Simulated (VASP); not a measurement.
Input of a VASP 6.6.1 run:

INCAR

```
ALGO = Normal ; EDIFF = 1E-6
ENCUT = 520 ; GGA = CA
ISIF = 2 ; ISMEAR = -1
LASPH = T ; LCHARG = F
LREAL = F ; LWAVE = F
NBANDS = 30 ; NELM = 80
PREC = Accurate ; SIGMA = 0.1
```

KPOINTS

```
k-points
0
Gamma
  2 2 2
```

The input POSCAR:

```
YbB6
1.0
    4.1444000000      0.0000000000      0.0000000000
    0.0000000000      4.1444000000      0.0000000000
    0.0000000000      0.0000000000      4.1444000000
Yb B
1 6
Direct
   -0.0048769424     -0.0028390117      0.0009412701
    0.1919201814      0.4889598012      0.4950974809
    0.4906237332      0.1884099025      0.4979138114
    0.8035807355      0.4944817103      0.4865763440
    0.4938495319      0.7980004343      0.4891284625
    0.4924910723      0.4943328347      0.1892155680
    0.4909871151      0.4982472734      0.8031140817
```

Potentials or basis: VASP PAW PBE potentials, release 64 (Yb, B).

Command:

```bash
$ cat potpaw_PBE.64/Yb/POTCAR potpaw_PBE.64/B/POTCAR > POTCAR
$ mpirun -np 1 vasp_std > vasp.out
```

What does it give for the pressure?

-12.3 GPa.

Estimate the band gap on the k mesh.

0.58 eV, indirect (the least direct gap lies 1.4 meV higher).

Stress tensor (GPa, compression positive):
```
-12.27  -0.74   0.77
 -0.74 -12.43   0.43
  0.77   0.43 -12.11
```

Caveat: the k points lie up to 0.76 Å⁻¹ apart; the PAW data sets were made with another functional, which shifts forces and pressure a little; spin-orbit coupling is left out, which moves the levels of the heavy elements; without U or exact exchange the f levels are misplaced, which can shift volumes. A k mesh can miss the band edges.

Cost: the LDA single point behind this (7 atoms in its input) took 24 s on one MPI rank of Intel Xeon 6975P-C (Granite Rapids). The host was shared with other jobs, which can slow a run.
